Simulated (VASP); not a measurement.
# A VASP study of VN (Uakitite) (PBE + D3(BJ) + U): structure first, properties next

What structure does VN (Uakitite) take at this level, and what are its properties? The steps: magnetic order: ferromagnetic, magnetic order: antiferromagnetic, q = (0, 0, 1/2), magnetic order: antiferromagnetic, q = (1/2, 1/2, 0), the orders side by side, full relaxation (PBE + D3(BJ) + U), second relaxation, density, ELF and potential (PBE + D3(BJ) + U), band structure (PBE + D3(BJ) + U), density of states (PBE + D3(BJ) + U), field gradients at the nuclei (PBE + D3(BJ) + U) and independent-particle dielectric function (PBE + D3(BJ) + U). Left out of this account: 1 further run (relaxation: it shows nothing beyond the runs told). The start is a cell from a database of measured crystal structures.

Method: PBE with D3(BJ), DFT+U (V d 4 eV), spin-polarised from a ferromagnetic start (one magnetic atom a cell); plane waves and PAW (V_sv, N), in the first sound run; inputs show where later runs differ, in VASP 6.6.1.

**1. The structure**

Symmetry: Fm-3m, No. 225, cubic system. Conventional cell: a = 4.128 Å, b = 4.128 Å, c = 4.128 Å, α = 90.00°, β = 90.00°, γ = 90.00°. Nearest to V lie 6 N at 2.06 Å. Nearest to N lie 6 V at 2.06 Å. Farther neighbours and most contacts between anions are not listed.

Coordinates:

```
V N
1.0
     0.00000    2.06400    2.06400
     2.06400    0.00000    2.06400
     2.06400    2.06400    0.00000
V N
1 1
Direct
  0.00000 0.00000 0.00000
  0.50000 0.50000 0.50000
```

**2. Magnetic order: ferromagnetic**

The properties of a magnet depend on its order, so a few collinear patterns are compared first on the cell as listed, beginning with all moments parallel. PBE, the usual starting point, adds the gradient of the density. A dispersion term adds the long-range attraction that semilocal functionals lack. D3 with Becke-Johnson damping keeps a finite attraction at short range. A Hubbard U penalises fractional filling of the localised shell, which semilocal functionals favour.

The input, INCAR:

```
SYSTEM = VN
PREC = Accurate
ENCUT = 520
EDIFF = 1E-06
NELM = 100
ISMEAR = 0
SIGMA = 0.05
LREAL = .FALSE.
ALGO = Normal
GGA = PE
IVDW = 12
NBANDS = 18
ISPIN = 2
MAGMOM = 2 0
LDAU = .TRUE.
LDAUTYPE = 2
LDAUL = 2 -1
LDAUU = 4 0
LDAUJ = 0 0
LDAUPRINT = 1
LASPH = .TRUE.
LMAXMIX = 4
LORBIT = 11
LWAVE = .FALSE.
LCHARG = .FALSE.
KPAR = 4
ISIF = 2
```

The input, POSCAR:

```
VN
1.0
    0.0000000000      2.0640000000      2.0640000000
    2.0640000000      0.0000000000      2.0640000000
    2.0640000000      2.0640000000      0.0000000000
V N
1 1
Direct
    0.0000000000      0.0000000000      0.0000000000
    0.5000000000      0.5000000000      0.5000000000
```

The input, KPOINTS:

```
Automatic mesh
0
Gamma
9 9 9
0 0 0
```

The projector-augmented-wave data sets are V_sv and N (PBE family, release 64).

Run with:

```sh
$ mpirun -np 4 vasp_std
```

The program printed:

```text
[banner, memory and clock lines left out]
running    4 mpi-ranks, on    1 nodes
 distrk:  each k-point on    1 cores,    4 groups
 distr:  one band on    1 cores,    1 groups

 POSCAR found type information on POSCAR V N
 POSCAR found :  2 types and       2 ions
 LDA part: xc-table for (Slater+PW92), standard interpolation
 POSCAR, INCAR and KPOINTS ok, starting setup
 FFT: planning ... GRIDC
 FFT: planning ... GRID_SOFT
 FFT: planning ... GRID
 WAVECAR not read
 entering main loop
       N       E                     dE             d eps       ncg     rms          rms(c)
DAV:   1     0.151960093968E+03    0.15196E+03   -0.93094E+03  2544   0.113E+03
DAV:   2    -0.150449187629E+02   -0.16701E+03   -0.15882E+03  2628   0.344E+02
DAV:   3    -0.204787858348E+02   -0.54339E+01   -0.53883E+01  2668   0.660E+01
DAV:   4    -0.205091436854E+02   -0.30358E-01   -0.30352E-01  2668   0.542E+00
DAV:   5    -0.205093118303E+02   -0.16814E-03   -0.16814E-03  2646   0.405E-01    0.297E+01
DAV:   6    -0.158193182733E+02    0.46900E+01   -0.17131E+01  3038   0.528E+01    0.102E+01
DAV:   7    -0.152835079111E+02    0.53581E+00   -0.45309E+00  2622   0.238E+01    0.882E+00
DAV:   8    -0.153433324517E+02   -0.59825E-01   -0.49975E-01  2616   0.748E+00    0.281E+00
DAV:   9    -0.154169476204E+02   -0.73615E-01   -0.19239E-01  2608   0.368E+00    0.188E+00
DAV:  10    -0.153990142498E+02    0.17933E-01   -0.32464E-02  2620   0.195E+00    0.127E+00
DAV:  11    -0.153870084176E+02    0.12006E-01   -0.20146E-02  2552   0.139E+00    0.572E-01
DAV:  12    -0.153863377893E+02    0.67063E-03   -0.35806E-03  2642   0.664E-01    0.285E-01
DAV:  13    -0.153872476758E+02   -0.90989E-03   -0.20292E-03  2566   0.490E-01    0.123E-01
DAV:  14    -0.153872121971E+02    0.35479E-04   -0.39709E-04  2594   0.249E-01    0.436E-02
DAV:  15    -0.153872504608E+02   -0.38264E-04   -0.38970E-05  2544   0.521E-02    0.203E-02
DAV:  16    -0.153872531483E+02   -0.26875E-05   -0.18985E-05  2590   0.513E-02    0.140E-02
DAV:  17    -0.153872556555E+02   -0.25072E-05   -0.38437E-06  2498   0.215E-02    0.822E-03
DAV:  18    -0.153872572168E+02   -0.15613E-05   -0.69950E-07  1504   0.714E-03    0.367E-03
DAV:  19    -0.153872573397E+02   -0.12288E-06   -0.19450E-07  1282   0.367E-03
   1 F= -.16300861E+02 E0= -.16299774E+02  d E =-.217329E-02  mag=     1.8684
```

It took 19 s on 4 MPI ranks of AMD EPYC 7R43, shared host; peak memory 0.55 GiB.

The logs omit lines about the potential files and the build; timing stands in the text.

OUTCAR, selected parts (step 2):

```text
ion  position               nearest neighbor table
   1  0.000  0.000  0.000-   2 2.06   2 2.06   2 2.06   2 2.06   2 2.06   2 2.06
   2  0.500  0.500  0.500-   1 2.06   1 2.06   1 2.06   1 2.06   1 2.06   1 2.06

  LATTYP: Found a face centered cubic cell.
 ALAT       =     4.1280000000

 Subroutine GETGRP returns: Found 48 space group operations
 (whereof 48 operations were pure point group operations)

The static configuration has the point symmetry O_h .

 Found     35 irreducible k-points:

   k-points           NKPTS =     35   k-points in BZ     NKDIM =     35   number of bands    NBANDS=     18

   dimension x,y,z NGX =    24 NGY =   24 NGZ =   24
   dimension x,y,z NGXF=    48 NGYF=   48 NGZF=   48

   ENCUT  =  520.0 eV  38.22 Ry    6.18 a.u.   5.43  5.43  5.43*2*pi/ulx,y,z

   NELECT =      18.0000    total number of electrons

 k-points in reciprocal lattice and weights: Automatic mesh
   0.00000000  0.00000000  0.00000000       0.001
   0.11111111  0.00000000  0.00000000       0.011
   0.22222222  0.00000000  0.00000000       0.011
   0.33333333  0.00000000  0.00000000       0.011
   0.44444444  0.00000000  0.00000000       0.011
   0.11111111  0.11111111  0.00000000       0.008
   0.22222222  0.11111111  0.00000000       0.033
   0.33333333  0.11111111  0.00000000       0.033
   0.44444444  0.11111111  0.00000000       0.033
[...]
-0.33333333  0.44444444  0.11111111       0.033
  -0.33333333  0.44444444  0.22222222       0.033

atom =   1  type =  1  l = 2

 onsite density matrix

spin component  1

  0.6385 -0.0000 -0.0000  0.0000  0.0000
 -0.0000  0.6385  0.0000 -0.0000 -0.0000
 -0.0000  0.0000  0.2843 -0.0000 -0.0000
  0.0000 -0.0000 -0.0000  0.6385 -0.0000
  0.0000 -0.0000 -0.0000 -0.0000  0.2843

spin component  2

  0.0758  0.0000 -0.0000 -0.0000  0.0000
  0.0000  0.0758  0.0000 -0.0000 -0.0000
 -0.0000  0.0000  0.2116 -0.0000  0.0000
 -0.0000 -0.0000 -0.0000  0.0758 -0.0000
  0.0000 -0.0000  0.0000 -0.0000  0.2116

 occupancies and eigenvectors

  o =  0.0758  v =  0.0000  0.0000  0.0000  0.0000  0.0000  1.0000 -0.0017  0.0000  0.0093 -0.0000      0.0000  0.0000  0.0000  0.0000  0.0000  0.0000  0.0000  0.0000  0.0000  0.0000
  o =  0.0758  v =  0.0000  0.0000  0.0000  0.0000  0.0000 -0.0093 -0.0360 -0.0000  0.9993  0.0000      0.0000  0.0000  0.0000  0.0000  0.0000  0.0000  0.0000  0.0000  0.0000  0.0000
  o =  0.0758  v =  0.0000  0.0000  0.0000  0.0000  0.0000 -0.0014 -0.9993 -0.0000 -0.0361 -0.0000      0.0000  0.0000  0.0000  0.0000  0.0000  0.0000  0.0000  0.0000  0.0000  0.0000
  o =  0.2116  v =  0.0000  0.0000  0.0000  0.0000  0.0000 -0.0000 -0.0000  0.0009  0.0000 -1.0000      0.0000  0.0000  0.0000  0.0000  0.0000  0.0000  0.0000  0.0000  0.0000  0.0000
  o =  0.2116  v =  0.0000  0.0000  0.0000  0.0000  0.0000  0.0000  0.0000 -1.0000 -0.0000 -0.0009      0.0000  0.0000  0.0000  0.0000  0.0000  0.0000  0.0000  0.0000  0.0000  0.0000
  o =  0.2843  v =  0.0000 -0.0000 -0.0111  0.0000 -0.9999  0.0000  0.0000  0.0000  0.0000  0.0000      0.0000  0.0000  0.0000  0.0000  0.0000  0.0000  0.0000  0.0000  0.0000  0.0000
  o =  0.2843  v =  0.0000 -0.0000 -0.9999  0.0000  0.0111  0.0000  0.0000  0.0000  0.0000  0.0000      0.0000  0.0000  0.0000  0.0000  0.0000  0.0000  0.0000  0.0000  0.0000  0.0000
  o =  0.6385  v =  1.0000  0.0000  0.0000  0.0000  0.0000  0.0000  0.0000  0.0000  0.0000  0.0000      0.0000  0.0000  0.0000  0.0000  0.0000  0.0000  0.0000  0.0000  0.0000  0.0000
  o =  0.6385  v =  0.0000  0.9255 -0.0000  0.3787 -0.0000  0.0000  0.0000  0.0000  0.0000  0.0000      0.0000  0.0000  0.0000  0.0000  0.0000  0.0000  0.0000  0.0000  0.0000  0.0000
  o =  0.6385  v =  0.0000 -0.3787  0.0000  0.9255  0.0000  0.0000  0.0000  0.0000  0.0000  0.0000      0.0000  0.0000  0.0000  0.0000  0.0000  0.0000  0.0000  0.0000  0.0000  0.0000

 average (electrostatic) potential at core
       1 -69.3973       2 -57.5515

 E-fermi :  11.6461

 spin component 1
 k-point     1 :       0.0000    0.0000    0.0000
  band No.  band energies     occupation
    ...
      7       9.1414      1.00000
      8       9.1416      1.00000
      9      10.0211      1.00000
     10      10.0211      1.00000
     11      10.0211      1.00000
     12      11.9566      0.00000
     13      11.9568      0.00000
     14      17.6932      0.00000
     15      25.5375      0.00000
     16      31.0479      0.00000
    ...

 k-point     2 :       0.1111    0.0000    0.0000
  band No.  band energies     occupation
    ...
      7       8.6707      1.00000
      8       8.6708      1.00000
      9       9.7848      1.00000
     10       9.7849      1.00000
     11      10.4618      1.00000
     12      13.0354      0.00000
     13      13.0356      0.00000
     14      18.3373      0.00000
     15      25.3190      0.00000
     16      30.7755      0.00000
    ...

 k-point     3 :       0.2222    0.0000    0.0000
  band No.  band energies     occupation
    ...
      7       7.5467      1.00000
      8       7.5468      1.00000
      9      10.1950      1.00000
     10      10.1951      1.00000
     11      10.9601      1.00000
     12      14.7478      0.00000
     13      14.7480      0.00000
     14      19.3933      0.00000
     15      24.6008      0.00000
     16      29.6073      0.00000
    ...

 k-point     4 :       0.3333    0.0000    0.0000
  band No.  band energies     occupation
    ...
      7       6.6571      1.00000
      8       6.6572      1.00000
      9      10.8130      1.00000
     10      10.8131      1.00000
     11      11.6014      0.89671
     12      16.2868      0.00000
     13      16.2870      0.00000
     14      19.1378      0.00000
     15      24.7835      0.00000
     16      27.8032      0.00000
    ...

 k-point     5 :       0.4444    0.0000    0.0000
  band No.  band energies     occupation
    ...
      6       2.9904      1.00000
      7       6.1888      1.00000
      8       6.1889      1.00000
      9      11.2652      1.00000
     10      11.2654      1.00000
     11      12.2505      0.00000
     12      17.2464      0.00000
     13      17.2466      0.00000
     14      18.0636      0.00000
     15      25.7036      0.00000
    ...

 k-point     6 :       0.1111    0.1111    0.0000
  band No.  band energies     occupation
    ...
      7       8.5223      1.00000
      8       8.5223      1.00000
      9       8.8492      1.00000
     10      10.8984      1.00000
     11      10.8984      1.00000
     12      12.0662      0.00000
     13      13.6287      0.00000
     14      18.6580      0.00000
     15      25.3844      0.00000
     16      30.3135      0.00000
    ...

 Edisp (eV)   -0.91360

  Total       2.57323     2.57323     2.57323     0.00000    -0.00000     0.00000
  in kB     234.43926   234.43926   234.43926     0.00000    -0.00000     0.00000
  external pressure =      234.44 kB  Pullay stress =        0.00 kB

  energy-cutoff  :      520.00
  volume of cell :       17.59
      direct lattice vectors                 reciprocal lattice vectors
     0.000000000  2.064000000  2.064000000    -0.242248062  0.242248062  0.242248062
     2.064000000  0.000000000  2.064000000     0.242248062 -0.242248062  0.242248062
     2.064000000  2.064000000  0.000000000     0.242248062  0.242248062 -0.242248062

 POSITION                                       TOTAL-FORCE (eV/Angst)
 -----------------------------------------------------------------------------------
      0.00000      0.00000      0.00000         0.000000     -0.000000     -0.000000
      2.06400      2.06400      2.06400        -0.000000      0.000000      0.000000
 -----------------------------------------------------------------------------------
    total drift:                                0.000000     -0.000000     -0.000000

  FREE ENERGIE OF THE ION-ELECTRON SYSTEM (eV)
  ---------------------------------------------------
  free  energy   TOTEN  =       -16.3008608049 eV

  energy  without entropy=      -16.2986875185  energy(sigma->0) =      -16.29977416

 total charge
# of ion       s       p       d       tot
------------------------------------------
    1        2.245   6.287   3.101  11.633
    2        1.246   2.563   0.000   3.809
--------------------------------------------------
tot          3.491   8.850   3.101  15.442

 magnetization (x)
# of ion       s       p       d       tot
------------------------------------------
    1        0.010   0.007   1.826   1.842
    2       -0.009  -0.081   0.000  -0.090
--------------------------------------------------
tot          0.001  -0.074   1.826   1.752

[... 6 further parts left out ...]
```

The k-mesh is coarse for a metal. At this level the cell is under a pressure of 23.4 GPa, so at these settings it is away from equilibrium.

Numbers from this step:

```
SCF cycles                                        : 19
electrons                                         : 18
bands                                             : 18
irreducible k-points                              : 35
symmetry operations                               : 48
free energy (TOTEN)                               : -16.30 eV
energy at zero smearing                           : -16.30 eV
Fermi energy                                      : 11.65 eV
pressure                                          : 23.44 GPa
moment of the cell, from the last line of the log : 1.868 μB
metallic                                          : yes
```

Spin moment in the PAW sphere by atom:

| atom | spin moment in the PAW sphere (μB) |
| --- | --- |
| V1 | 1.84 |
| N2 | -0.09 |

The run ends ferromagnetic with a largest moment of 1.84 μB, and the mesh shows no gap.

(Continued in part 2 of 10.)

[Lines on the potential files, build, host, timing and source positions are cut from VASP's logs without a mark.]

[Logs are printed without paths, hosts, clocks, repeated set-up lines and the standing remarks that a program may print on its own settings, such as how far it seeks lower states.]

[Hosts, paths, dates, database ids (printed as entryN), source tags and the programs' standing remarks are cut or masked in the printed files.]

[A measured line is paired with the nearest computed mode of its activity, which favours agreement.]

[In band tables of VASP the shares of atoms and orbitals are scaled to a sum of 1 inside the atoms' spheres.]
